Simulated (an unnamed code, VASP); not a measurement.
# SiC (Moissanite 3C) in two plane-wave programs, part 2 of 2

One calculation is typed for both programs; each brings its own data sets. How far apart do they land? The structure shown comes from an earlier run, which isn't shown and may have moved the atoms alone.

VASP 6.6.1 and the unnamed code.

So far: Starting point; the unnamed code: elastic constants, LDA.

## (3) VASP: elastic constants, LDA

Level of this step: LDA; plane waves and PAW (Si, C) (VASP).

The same cell, functional (in two slightly different forms) and mesh now go to VASP, with its own data sets.

Lines of VASP's logs that name or quote its potential files are left out.

Input file INCAR:

```
SYSTEM = SiC
PREC = Accurate
ENCUT = 600
EDIFF = 1E-08
NELM = 120
ISMEAR = 0
SIGMA = 0.01
LREAL = .FALSE.
ALGO = Normal
GGA = PW92
NBANDS = 10
LORBIT = 11
LWAVE = .FALSE.
LCHARG = .FALSE.
ISIF = 3
IBRION = 6
NFREE = 2
POTIM = 0.015
NSW = 1
LASPH = .TRUE.
GGA_COMPAT = .FALSE.
EFERMI = MIDGAP
```

Input file POSCAR:

```
SiC
1.0
   -2.1567252257      0.0000000000      2.1567252257
    0.0000000000      2.1567252257      2.1567252257
   -2.1567252257      2.1567252257      0.0000000000
Si C
1 1
Direct
    0.0000000000      0.0000000000      0.0000000000
    0.2500000000      0.2500000000      0.2500000000
```

Input file KPOINTS:

```
Automatic mesh
0
Gamma
12 12 12
0 0 0
```

Potentials, in the order of the species: Si and C (LDA family, release 64).

The run is started by

```console
$ mpirun -np 1 vasp_std
```

The log of the run:

```text
[banner, memory and clock lines left out]
running    1 mpi-ranks, on    1 nodes
 distrk:  each k-point on    1 cores,    1 groups
 distr:  one band on    1 cores,    1 groups

 POSCAR found type information on POSCAR SiC
 POSCAR found :  2 types and       2 ions
|                                                                             |
|               ----> ADVICE to this user running VASP <----                  |
|                                                                             |
|     You enforced a specific xc type in the INCAR file but a different       |
|     [... a line on the potential file left out ...]
|     I HOPE YOU KNOW WHAT YOU ARE DOING!                                     |
|                                                                             |

 LDA part: xc-table for (Slater(with rela. corr.)+PW92), standard interpolation
 POSCAR, INCAR and KPOINTS ok, starting setup
 FFT: planning ... GRIDC
 FFT: planning ... GRID_SOFT
 FFT: planning ... GRID
 WAVECAR not read
 entering main loop
       N       E                     dE             d eps       ncg     rms          rms(c)
DAV:   1     0.482889714062E+01    0.48289E+01   -0.43895E+03  1480   0.762E+02
DAV:   2    -0.180893089481E+02   -0.22918E+02   -0.22171E+02  1912   0.122E+02
DAV:   3    -0.187872476695E+02   -0.69794E+00   -0.69632E+00  1698   0.188E+01
DAV:   4    -0.187902182314E+02   -0.29706E-02   -0.29704E-02  1674   0.153E+00
DAV:   5    -0.187902325737E+02   -0.14342E-04   -0.14342E-04  1656   0.978E-02    0.940E+00
DAV:   6    -0.167535420660E+02    0.20367E+01   -0.75994E+00  1504   0.133E+01    0.414E+00
DAV:   7    -0.166744054977E+02    0.79137E-01   -0.41035E-01  1716   0.399E+00    0.184E+00
DAV:   8    -0.166538102625E+02    0.20595E-01   -0.27480E-02  1532   0.108E+00    0.179E-01
DAV:   9    -0.166534472750E+02    0.36299E-03   -0.18072E-03  1750   0.250E-01    0.953E-02
DAV:  10    -0.166534612776E+02   -0.14003E-04   -0.11151E-04  1534   0.709E-02    0.319E-02
DAV:  11    -0.166534617098E+02   -0.43217E-06   -0.28575E-06  1708   0.117E-02    0.137E-02
DAV:  12    -0.166534614848E+02    0.22498E-06   -0.68273E-07  1504   0.427E-03    0.588E-04
DAV:  13    -0.166534614841E+02    0.71032E-09   -0.30218E-08  1574   0.117E-03
   1 F= -.16653461E+02 E0= -.16653461E+02  d E =0.000000E+00
[... from here on, the cycles between the ionic steps are left out ...]
   2 F= -.16652368E+02 E0= -.16652368E+02  d E =0.000000E+00
   3 F= -.16642933E+02 E0= -.16642933E+02  d E =0.000000E+00
   8 F= -.16649352E+02 E0= -.16649352E+02  d E =0.000000E+00
   9 F= -.16649352E+02 E0= -.16649352E+02  d E =0.000000E+00
  10 F= -.16649352E+02 E0= -.16649352E+02  d E =0.000000E+00
  11 F= -.16649352E+02 E0= -.16649352E+02  d E =0.000000E+00
  12 F= -.16649352E+02 E0= -.16649352E+02  d E =0.000000E+00
  13 F= -.16649352E+02 E0= -.16649352E+02  d E =0.000000E+00
  14 F= -.16651195E+02 E0= -.16651195E+02  d E =0.000000E+00
  15 F= -.16651195E+02 E0= -.16651195E+02  d E =0.000000E+00
  16 F= -.16651195E+02 E0= -.16651195E+02  d E =0.000000E+00
 Finite differences progress:
  Degree of freedom:   8/  8
  Displacement:        1/  2
  Total:              15/ 16
 bond charge predicted
       N       E                     dE             d eps       ncg     rms          rms(c)
DAV:   1    -0.166544003461E+02   -0.32056E-02   -0.14218E+00  5640   0.841E+00    0.360E-01
DAV:   2    -0.166520807638E+02    0.23196E-02   -0.11884E-02  6360   0.873E-01    0.150E-01
DAV:   3    -0.166511825747E+02    0.89819E-03   -0.30522E-03  6376   0.370E-01    0.264E-02
DAV:   4    -0.166511964187E+02   -0.13844E-04   -0.17646E-04  6238   0.110E-01    0.168E-02
DAV:   5    -0.166511947222E+02    0.16965E-05   -0.28268E-06  6548   0.124E-02    0.279E-03
DAV:   6    -0.166511947086E+02    0.13625E-07   -0.14273E-07  6268   0.275E-03    0.776E-04
DAV:   7    -0.166511947092E+02   -0.65711E-09   -0.41237E-09  3560   0.473E-04
  17 F= -.16651195E+02 E0= -.16651195E+02  d E =0.000000E+00
 Finite differences progress:
  Degree of freedom:   8/  8
  Displacement:        2/  2
  Total:              16/ 16
```

OUTCAR, selected parts (step 3):

```text
ion  position               nearest neighbor table
   1  0.000  0.000  0.000-   2 1.87   2 1.87   2 1.87   2 1.87
   2  0.250  0.250  0.250-   1 1.87   1 1.87   1 1.87   1 1.87

  LATTYP: Found a face centered cubic cell.
 ALAT       =     4.3134504514

 Subroutine GETGRP returns: Found 24 space group operations
 (whereof 24 operations were pure point group operations)

The static configuration has the point symmetry T_d .

 Found     72 irreducible k-points:

   k-points           NKPTS =     72   k-points in BZ     NKDIM =     72   number of bands    NBANDS=     10

   dimension x,y,z NGX =    24 NGY =   24 NGZ =   24
   dimension x,y,z NGXF=    48 NGYF=   48 NGZF=   48

   ENCUT  =  600.0 eV  44.10 Ry    6.64 a.u.   6.09  6.09  6.09*2*pi/ulx,y,z

   NELECT =       8.0000    total number of electrons

 k-points in reciprocal lattice and weights: Automatic mesh
   0.00000000  0.00000000  0.00000000       0.001
   0.08333333  0.00000000  0.00000000       0.005
   0.16666667  0.00000000  0.00000000       0.005
   0.25000000  0.00000000  0.00000000       0.005
   0.33333333  0.00000000  0.00000000       0.005
   0.41666667  0.00000000  0.00000000       0.005
   0.50000000  0.00000000  0.00000000       0.002
   0.08333333  0.08333333  0.00000000       0.003
   0.16666667  0.08333333  0.00000000       0.014
[...]
-0.33333333  0.50000000  0.16666667       0.007
  -0.25000000  0.50000000  0.25000000       0.003

 average (electrostatic) potential at core
       1 -81.5134       2 -48.5942

 E-fermi :   9.0918

 k-point     1 :       0.0000    0.0000    0.0000
  band No.  band energies     occupation
      1      -7.1409      2.00000
      2       8.3421      2.00000
      3       8.4151      2.00000
      4       8.4858      2.00000
      5      15.0715      0.00000
      6      15.7972      0.00000
      7      15.8256      0.00000
      8      15.8558      0.00000
      9      23.0587      0.00000
    ...

 k-point     2 :       0.0833    0.0000    0.0000
  band No.  band energies     occupation
      1      -7.0013      2.00000
      2       7.6510      2.00000
      3       8.2960      2.00000
      4       8.3884      2.00000
      5      15.2274      0.00000
      6      15.9756      0.00000
      7      16.0038      0.00000
      8      16.0697      0.00000
      9      22.2674      0.00000
    ...

 k-point     3 :       0.1667    0.0000    0.0000
  band No.  band energies     occupation
      1      -6.5861      2.00000
      2       6.0108      2.00000
      3       8.0558      2.00000
      4       8.1483      2.00000
      5      14.9978      0.00000
      6      16.3158      0.00000
      7      16.3841      0.00000
      8      16.9909      0.00000
      9      21.4421      0.00000
    ...

  Total        0.3120664      0.3179307      0.3179307      0.0000000     -0.1392905      0.0000000
  in kB       24.9197220     25.3880035     25.3880035      0.0000000    -11.1228886      0.0000000
  external PRESSURE =      25.2319097 kB  Pullay stress =       0.0000000 kB

  energy-cutoff  :      600.00
  volume of cell :       20.06
      direct lattice vectors                 reciprocal lattice vectors
    -2.156725226  0.000000000  2.156725226    -0.231832963 -0.231832963  0.231832963
     0.000000000  2.156725226  2.156725226     0.231832963  0.231832963  0.231832963
    -2.156725226  2.156725226  0.000000000    -0.231832963  0.231832963 -0.231832963

 POSITION                                       TOTAL-FORCE (eV/Angst)
 -----------------------------------------------------------------------------------
      0.00000      0.00000      0.00000        -0.302198      0.000000      0.000000
     -1.09336      1.07836      1.07836         0.302198     -0.000000     -0.000000
 -----------------------------------------------------------------------------------
    total drift:                                0.000022      0.000000      0.000000

  FREE ENERGIE OF THE ION-ELECTRON SYSTEM (eV)
  ---------------------------------------------------
  free  energy   TOTEN  =       -16.6511947092 eV

  energy  without entropy=      -16.6511947092  energy(sigma->0) =      -16.65119471

  SYMMETRIZED ELASTIC MODULI (kBar)
 Direction    XX          YY          ZZ          XY          YZ          ZX
 --------------------------------------------------------------------------------
 XX        4098.8577   1489.0198   1489.0198     -0.0000     -0.0000     -0.0000
 YY        1489.0198   4098.8577   1489.0198     -0.0000     -0.0000     -0.0000
 ZZ        1489.0198   1489.0198   4098.8577     -0.0000     -0.0000      0.0000
 XY          -0.0000     -0.0000     -0.0000   2918.2595      0.0000      0.0000
 YZ          -0.0000     -0.0000     -0.0000      0.0000   2918.2595      0.0000
 ZX          -0.0000     -0.0000      0.0000      0.0000      0.0000   2918.2595
 --------------------------------------------------------------------------------

 Eigenvectors and eigenvalues of the dynamical matrix
 ----------------------------------------------------

   1 f  =   24.191980 THz   152.002694 2PiTHz  806.957598 cm-1   100.049946 meV
             X         Y         Z           dx          dy          dz
      0.000000  0.000000  0.000000    -0.537691   -0.102184    0.000000
     -1.078363  1.078363  1.078363     0.822211    0.156255    0.000000

   2 f  =   24.191980 THz   152.002694 2PiTHz  806.957598 cm-1   100.049946 meV
             X         Y         Z           dx          dy          dz
      0.000000  0.000000  0.000000     0.000000    0.000000   -0.547315
     -1.078363  1.078363  1.078363     0.000000    0.000000    0.836927

   3 f  =   24.191980 THz   152.002694 2PiTHz  806.957598 cm-1   100.049946 meV
             X         Y         Z           dx          dy          dz
      0.000000  0.000000  0.000000     0.102184   -0.537691    0.000000
     -1.078363  1.078363  1.078363    -0.156255    0.822211    0.000000

   4 f/i=    0.000066 THz     0.000417 2PiTHz    0.002212 cm-1     0.000274 meV
             X         Y         Z           dx          dy          dz
      0.000000  0.000000  0.000000     0.000000    0.000000    0.836927
     -1.078363  1.078363  1.078363     0.000000    0.000000    0.547315

   5 f/i=    0.000066 THz     0.000417 2PiTHz    0.002212 cm-1     0.000274 meV
             X         Y         Z           dx          dy          dz
      0.000000  0.000000  0.000000     0.591797    0.591797    0.000000
     -1.078363  1.078363  1.078363     0.387010    0.387010    0.000000

   6 f/i=    0.000066 THz     0.000417 2PiTHz    0.002212 cm-1     0.000274 meV
             X         Y         Z           dx          dy          dz
      0.000000  0.000000  0.000000    -0.591797    0.591797    0.000000
     -1.078363  1.078363  1.078363    -0.387010    0.387010    0.000000

 ELASTIC MODULI CONTR FROM IONIC RELAXATION (kBar)
 Direction    XX          YY          ZZ          XY          YZ          ZX
 --------------------------------------------------------------------------------
 XX          -0.0000      0.0000      0.0000      0.0000     -0.0000      0.0000
 YY           0.0000     -0.0000     -0.0000      0.0000      0.0000      0.0000
 ZZ           0.0000     -0.0000     -0.0000      0.0000      0.0000      0.0000
 XY           0.0000      0.0000      0.0000   -341.6350     -0.0000     -0.0000
 YZ          -0.0000      0.0000      0.0000     -0.0000   -341.6350      0.0000
 ZX           0.0000      0.0000      0.0000     -0.0000      0.0000   -341.6350
 --------------------------------------------------------------------------------

 TOTAL ELASTIC MODULI (kBar)
 Direction    XX          YY          ZZ          XY          YZ          ZX
 --------------------------------------------------------------------------------
 XX        4098.8577   1489.0198   1489.0198     -0.0000     -0.0000     -0.0000
 YY        1489.0198   4098.8577   1489.0198     -0.0000     -0.0000     -0.0000
 ZZ        1489.0198   1489.0198   4098.8577     -0.0000     -0.0000      0.0000
 XY          -0.0000     -0.0000     -0.0000   2576.6246     -0.0000     -0.0000
 YZ          -0.0000     -0.0000     -0.0000     -0.0000   2576.6246      0.0000
 ZX          -0.0000     -0.0000      0.0000     -0.0000      0.0000   2576.6246
 --------------------------------------------------------------------------------

 total charge
# of ion       s       p       d       tot
------------------------------------------
    1        0.716   1.006   0.000   1.722
    2        0.831   1.741   0.000   2.572
--------------------------------------------------
tot          1.547   2.747   0.000   4.294

[... 3 further parts left out ...]
```

CONTCAR:

```
SiC
   1.00000000000000
    -2.1567252256999998    0.0000000000000000    2.1567252256999998
     0.0000000000000000    2.1567252256999998    2.1567252256999998
    -2.1567252256999998    2.1567252256999998    0.0000000000000000
  Si              C
     1     1
Direct
     0.0000000000000000    0.0000000000000000    0.0000000000000000
     0.2534774944488191    0.2465225055511809    0.2534774944488192
```

Levels, forces or a CONTCAR printed for this step are those of its last displaced cell, not of the structure at rest.

## (4) Comparison

Known differences besides the potentials themselves: fixed occupations in the unnamed code, narrow Gaussian smearing in VASP; the cutoff is 1115.67 eV in the unnamed code and 600 eV in VASP; VASP's log shows a relativistic correction to its local exchange, the unnamed code's none; VASP takes each elastic constant from one size of strain, the unnamed code from those that its log lists. Total energies have different zeros and are not compared.

The two programs side by side:

| quantity | unnamed code | VASP | difference |
| --- | --- | --- | --- |
| C11 (GPa) | 411.1 | 409.9 | +0.31 % |
| C22 (GPa) | 411.1 | 409.9 | +0.31 % |
| C33 (GPa) | 411.1 | 409.9 | +0.31 % |
| C12 (GPa) | 148.1 | 148.9 | -0.51 % |
| C13 (GPa) | 148.1 | 148.9 | -0.51 % |
| C23 (GPa) | 148.1 | 148.9 | -0.51 % |
| C44 (GPa) | 258.0 | 257.7 | +0.15 % |
| C55 (GPa) | 258.0 | 257.7 | +0.15 % |
| C66 (GPa) | 258.0 | 257.7 | +0.15 % |

## (5) Summary of results

| Quantity | Value |
| --- | --- |
| difference in C12 (elastic constants, LDA) | -0.51 % |

What this shows: The difference in C12 is -0.51 % (elastic constants, LDA), within the 5 % picked in this series as the mark of a large difference. Such differences can come from data sets, numerical settings and the points named under the comparisons, not from the functional's error against experiment.

[Lines on the potential files, build, host, timing and source positions are cut from VASP's logs without a mark.]

[Logs are printed without paths, hosts, clocks, repeated set-up lines and the standing remarks that a program may print on its own settings, such as how far it seeks lower states.]

[Hosts, paths, dates, database ids (printed as entryN), source tags and the programs' standing remarks are cut or masked in the printed files.]

[VASP runs that did not converge can be left out without a line of their own.]
